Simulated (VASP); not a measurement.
# BW2 (I4/mcm) in VASP: single point with PBEsol

Aim: the single point of BW2 with PBEsol.

Program: VASP 6.6.1. These are calculated values, not measurements. Logs are shortened: lines on timing, memory, paths and dates and some standing lists are left out, and cuts for length are marked.

**1. The crystal as given**

Symmetry: I4/mcm, No. 140, tetragonal system. Conventional cell: a = 5.568 Å, b = 5.568 Å, c = 4.744 Å, α = 90.00°, β = 90.00°, γ = 90.00°. B (site symmetry 422) is surrounded by 2 B at 2.37 Å and 8 W at 2.38 Å. W (site symmetry m2m) is surrounded by 4 B at 2.38 Å and 3 W at 2.66 to 2.69 Å.

**2. Single point, PBEsol**

File INCAR:

```
SYSTEM = BW2
PREC = Accurate
ENCUT = 520
EDIFF = 1E-7
ISMEAR = 0
SIGMA = 0.1
LREAL = .FALSE.
LASPH = .TRUE.
NELM = 100
ALGO = Normal
ISIF = 2
LWAVE = .FALSE.
LCHARG = .FALSE.
GGA = PS
NBANDS = 40
```

File KPOINTS:

```
Automatic mesh
0
G
  6 6 6
  0 0 0
```

File POSCAR:

```
BW2
1.0
   -2.7840000000      2.7840000000      2.3720000000
    2.7840000000     -2.7840000000      2.3720000000
    2.7840000000      2.7840000000     -2.3720000000
B W
2 4
Direct
    0.2500000000      0.2500000000      0.0000000000
    0.7500000000      0.7500000000      0.0000000000
    0.6692000000      0.1692000000      0.8384000000
    0.1692000000      0.3308000000      0.5000000000
    0.3308000000      0.8308000000      0.1616000000
    0.8308000000      0.6692000000      0.5000000000
```

Potentials or basis: VASP PAW PBE potentials, release 64 (B, W_sv).

Command:

```sh
> cat potpaw_PBE.64/B/POTCAR potpaw_PBE.64/W_sv/POTCAR > POTCAR
> mpirun -np 1 vasp_std > vasp.out
```

OUTCAR:

```text
SYSTEM = BW2
   PREC = Accurate
   ENCUT = 520
   EDIFF = 1E-7
   ISMEAR = 0
   LREAL = .FALSE.
   LASPH = .TRUE.
   NELM = 100
   ISIF = 2
   GGA = PS

 ion  position               nearest neighbor table
   1  0.250  0.250  0.000-   3 2.38   4 2.38   5 2.38   6 2.38   6 2.38   5 2.38   4 2.38   3 2.38

   2  0.750  0.750  0.000-   3 2.38   4 2.38   5 2.38   6 2.38   6 2.38   5 2.38   4 2.38   3 2.38

   3  0.669  0.169  0.838-   1 2.38   2 2.38   2 2.38   1 2.38   5 2.66   5 2.69   5 2.69   6 2.93
                             4 2.93   4 2.93   6 2.93   4 3.03   4 3.03   6 3.03   6 3.03
   4  0.169  0.331  0.500-   1 2.38   2 2.38   1 2.38   2 2.38   6 2.66   6 2.69   6 2.69   3 2.93
                             5 2.93   5 2.93   3 2.93   3 3.03   5 3.03   5 3.03   3 3.03
   5  0.331  0.831  0.162-   1 2.38   2 2.38   1 2.38   2 2.38   3 2.66   3 2.69   3 2.69   6 2.93
                             4 2.93   4 2.93   6 2.93   6 3.03   4 3.03   4 3.03   6 3.03
   6  0.831  0.669  0.500-   1 2.38   2 2.38   2 2.38   1 2.38   4 2.66   4 2.69   4 2.69   3 2.93
                             5 2.93   5 2.93   3 2.93   5 3.03   3 3.03   3 3.03   5 3.03

  LATTYP: Found a body centered tetragonal cell.
 ALAT       =     5.5680000000
 C/A-ratio  =     0.8520114943

  Lattice vectors:

 A1 = (  -2.7840000000,   2.7840000000,   2.3720000000)
 A2 = (   2.7840000000,  -2.7840000000,   2.3720000000)
 A3 = (   2.7840000000,   2.7840000000,  -2.3720000000)

Analysis of symmetry for initial positions (statically):
=====================================================================
 Subroutine PRICEL returns:
 Original cell was already a primitive cell.

 Routine SETGRP: Setting up the symmetry group for a
 body centered tetragonal supercell.

 Subroutine GETGRP returns: Found 16 space group operations
 (whereof  8 operations were pure point group operations)
 out of a pool of 16 trial point group operations.

The static configuration has the point symmetry C_4h.
 The point group associated with its full space group is D_4h.

Analysis of symmetry for dynamics (positions and initial velocities):
=====================================================================
 Subroutine PRICEL returns:
 Original cell was already a primitive cell.

 Routine SETGRP: Setting up the symmetry group for a
 body centered tetragonal supercell.

 Subroutine GETGRP returns: Found 16 space group operations
 (whereof  8 operations were pure point group operations)
 out of a pool of 16 trial point group operations.

The dynamic configuration has the point symmetry C_4h.
 The point group associated with its full space group is D_4h.

[... 106 lines left out ...]
   EDIFF  = 0.1E-06   stopping-criterion for ELM
   LREAL  =      F    real-space projection
   EDIFFG = 0.1E-05   stopping-criterion for IOM
   NSW    =      0    number of steps for IOM
   IBRION =     -1    ionic relax: 0-MD 1-quasi-New 2-CG
   NFREE  =      0    steps in history (QN), initial steepest desc. (CG)
   ISIF   =      2    stress and relaxation
   ISYM   =      2    0-nonsym 1-usesym 2-fastsym
   POTIM  = 0.5000    time-step for ionic-motion
   TEBEG  =    0.0;   TEEND  =   0.0 temperature during run
   PSTRESS=    0.0 pullay stress
   NELECT =      62.0000    total number of electrons
   NUPDOWN=      -1.0000    fix difference up-down
   EMIN   =  10.00;   EMAX   =-10.00  energy-range for DOS
   EFERMI =   0.00;   METHOD = LEGACY
   ISMEAR =     0;   SIGMA  =   0.10  broadening in eV -4-tet -1-fermi 0-gaus
   EFERMI_NEDOS =   21; number of points for ismear=-14 and -15
   IALGO  =     38    algorithm
   IMIX   =      4    mixing-type and parameters
     AMIX     =   0.40;   BMIX     =  1.00
     AMIX_MAG =   1.60;   BMIX_MAG =  1.00
  volume/ion in A,a.u.               =      12.26        82.71
  Fermi-wavevector in a.u.,A,eV,Ry     =   1.546563  2.922581 32.543202  2.391858
  Thomas-Fermi vector in A             =   2.651781
   LORBIT       =      0    0 simple, 1 ext, 2 COOP (PROOUT), +10 PAW based schemes
   GGA     = PS    functional components
   LHFCALC =     F    Hartree Fock is set to
   AEXX    =    0.0000 exact exchange contribution
   IVDW    =     0    specifies the selected vdW correction
   LEPSILON=     F    determine dielectric tensor
   LRPA    =     F    only Hartree local field effects (RPA)
 non-spin polarized calculation
 Gauss-broadening in eV      SIGMA  =   0.10
  energy-cutoff  :      520.00
  volume of cell :       73.54
 maximum number of plane-waves:      1999
 NGX is ok and might be reduce to    36
   NGX = 17   NGY = 17   NGZ = 17

 number of electron      61.9999999 magnetization

 Free energy of the ion-electron system (eV)
  ---------------------------------------------------
  ext. energy  EPLUGINS =         0.00000000
  ---------------------------------------------------
  free energy    TOTEN  =       -71.09487852 eV

  energy without entropy =      -71.08264293  energy(sigma->0) =      -71.08876072

 E-fermi :  11.3769     XC(G=0): -13.7745

 val. band max:       11.3663617769   @ k =   0.0000   0.0000   0.0000
 cond. band min:      11.3977387328   @ k =   0.5000   0.5000   0.5000
 fundamental gap:      0.0313769559
 Fermi energy:        11.3768504190

 k-point     1 :       0.0000    0.0000    0.0000
  band No.  band energies     occupation
      1     -62.7839      2.00000
      2     -62.6988      2.00000
      3     -62.6256      2.00000
      4     -62.6256      2.00000
      5     -27.3537      2.00000
      6     -27.3197      2.00000
[... 1021 lines left out ...]
     39      15.1588      0.00000
     40      15.9644      0.00000

 [... further k-points ...]
[... 5 lines left out ...]
  --------------------------------------------------------------------------------------
  -------------------------------------------------------------------------------------
  Total       -1.6570980     -1.6570980     -0.3960290      0.0000000     -0.0000000      0.0000000
  in kB      -36.1031943    -36.1031943     -8.6282831      0.0000000     -0.0000000      0.0000000
  external PRESSURE =     -26.9448906 kB  Pullay stress =       0.0000000 kB

 VOLUME and BASIS-vectors are now :
 -----------------------------------------------------------------------------
  energy-cutoff  :      520.00
  volume of cell :       73.54
      direct lattice vectors                 reciprocal lattice vectors
    -2.784000000  2.784000000  2.372000000     0.000000000  0.179597701  0.210792580
     2.784000000 -2.784000000  2.372000000     0.179597701  0.000000000  0.210792580
     2.784000000  2.784000000 -2.372000000     0.179597701  0.179597701  0.000000000

 POSITION                                       TOTAL-FORCE (eV/Angst)
 -----------------------------------------------------------------------------------
      0.00000      0.00000      1.18600         0.000000      0.000000     -0.000000
      0.00000      0.00000      3.55800         0.000000      0.000000     -0.000000
      0.94211      3.72611      0.00000         0.056042      0.056042     -0.000000
      1.84189      0.94211     -0.00000        -0.056042      0.056042      0.000000
      1.84189     -0.94211      2.37200        -0.056042     -0.056042     -0.000000
      0.94211      1.84189      2.37200         0.056042     -0.056042     -0.000000
 -----------------------------------------------------------------------------------
    total drift:                                0.000000      0.000000      0.000000

  FREE ENERGIE OF THE ION-ELECTRON SYSTEM (eV)
  ---------------------------------------------------
  free  energy   TOTEN  =       -71.0948785171 eV

  energy  without entropy=      -71.0826429298  energy(sigma->0) =      -71.08876072
```

OSZICAR:

```text
N       E                     dE             d eps       ncg     rms          rms(c)
DAV:   1     0.761543505707E+03    0.76154E+03   -0.35508E+04  2408   0.180E+03
DAV:   2    -0.307829888645E+02   -0.79233E+03   -0.76851E+03  2456   0.566E+02
DAV:   3    -0.750762341020E+02   -0.44293E+02   -0.42178E+02  2888   0.126E+02
DAV:   4    -0.761975089329E+02   -0.11213E+01   -0.11064E+01  2896   0.185E+01
DAV:   5    -0.762181282915E+02   -0.20619E-01   -0.20608E-01  2856   0.246E+00    0.513E+01
DAV:   6    -0.715289242204E+02    0.46892E+01   -0.16563E+01  2816   0.208E+01    0.185E+01
DAV:   7    -0.711582067011E+02    0.37072E+00   -0.17923E+00  2936   0.685E+00    0.451E+00
DAV:   8    -0.711013436996E+02    0.56863E-01   -0.10635E-01  2760   0.168E+00    0.610E-01
DAV:   9    -0.710952225686E+02    0.61211E-02   -0.10854E-02  3200   0.691E-01    0.194E-01
DAV:  10    -0.710948886196E+02    0.33395E-03   -0.13876E-03  2768   0.269E-01    0.568E-02
DAV:  11    -0.710948805976E+02    0.80220E-05   -0.11155E-04  3168   0.806E-02    0.850E-03
DAV:  12    -0.710948787272E+02    0.18704E-05   -0.10717E-05  2864   0.290E-02    0.993E-03
DAV:  13    -0.710948784793E+02    0.24786E-06   -0.90808E-07  2936   0.680E-03    0.848E-04
DAV:  14    -0.710948785171E+02   -0.37818E-07   -0.75809E-08  1672   0.307E-03
   1 F= -.71094879E+02 E0= -.71088761E+02  d E =-.122356E-01
```

stdout:

```text
POSCAR found type information on POSCAR B W
 POSCAR found :  2 types and       6 ions
 scaLAPACK will be used
 -----------------------------------------------------------------------------
|                                                                             |
|                                                                             |
|     You enforced a specific xc type in the INCAR file but a different       |
|     I HOPE YOU KNOW WHAT YOU ARE DOING!                                     |
|                                                                             |
 -----------------------------------------------------------------------------

 LDA part: xc-table for (Slater+PW92), standard interpolation
 POSCAR, INCAR and KPOINTS ok, starting setup
 FFT: planning ... GRIDC
 FFT: planning ... GRID_SOFT
 FFT: planning ... GRID
 WAVECAR not read
 entering main loop
```

It took 85 s on 1 thread of Intel Xeon Platinum 8259CL at 2.50GHz (Skylake/Cascade Lake), shared host; peak memory 0.24 GiB.

What came out:

| Property | Result |
| --- | --- |
| Free energy | -71.0949 eV |
| Pressure | -2.7 GPa |
| Largest force | 0.079 eV/Å |
| Band gap on the k mesh | none (metal or under the smearing width) |

Forces in eV/Å, atoms in the order of the input:
```
B    0.000  0.000  0.000
B    0.000  0.000  0.000
W    0.056  0.056  0.000
W   -0.056  0.056  0.000
W   -0.056 -0.056  0.000
W    0.056 -0.056  0.000
```

Caveat: the PAW data sets were made with another functional, which shifts forces and pressure a little.
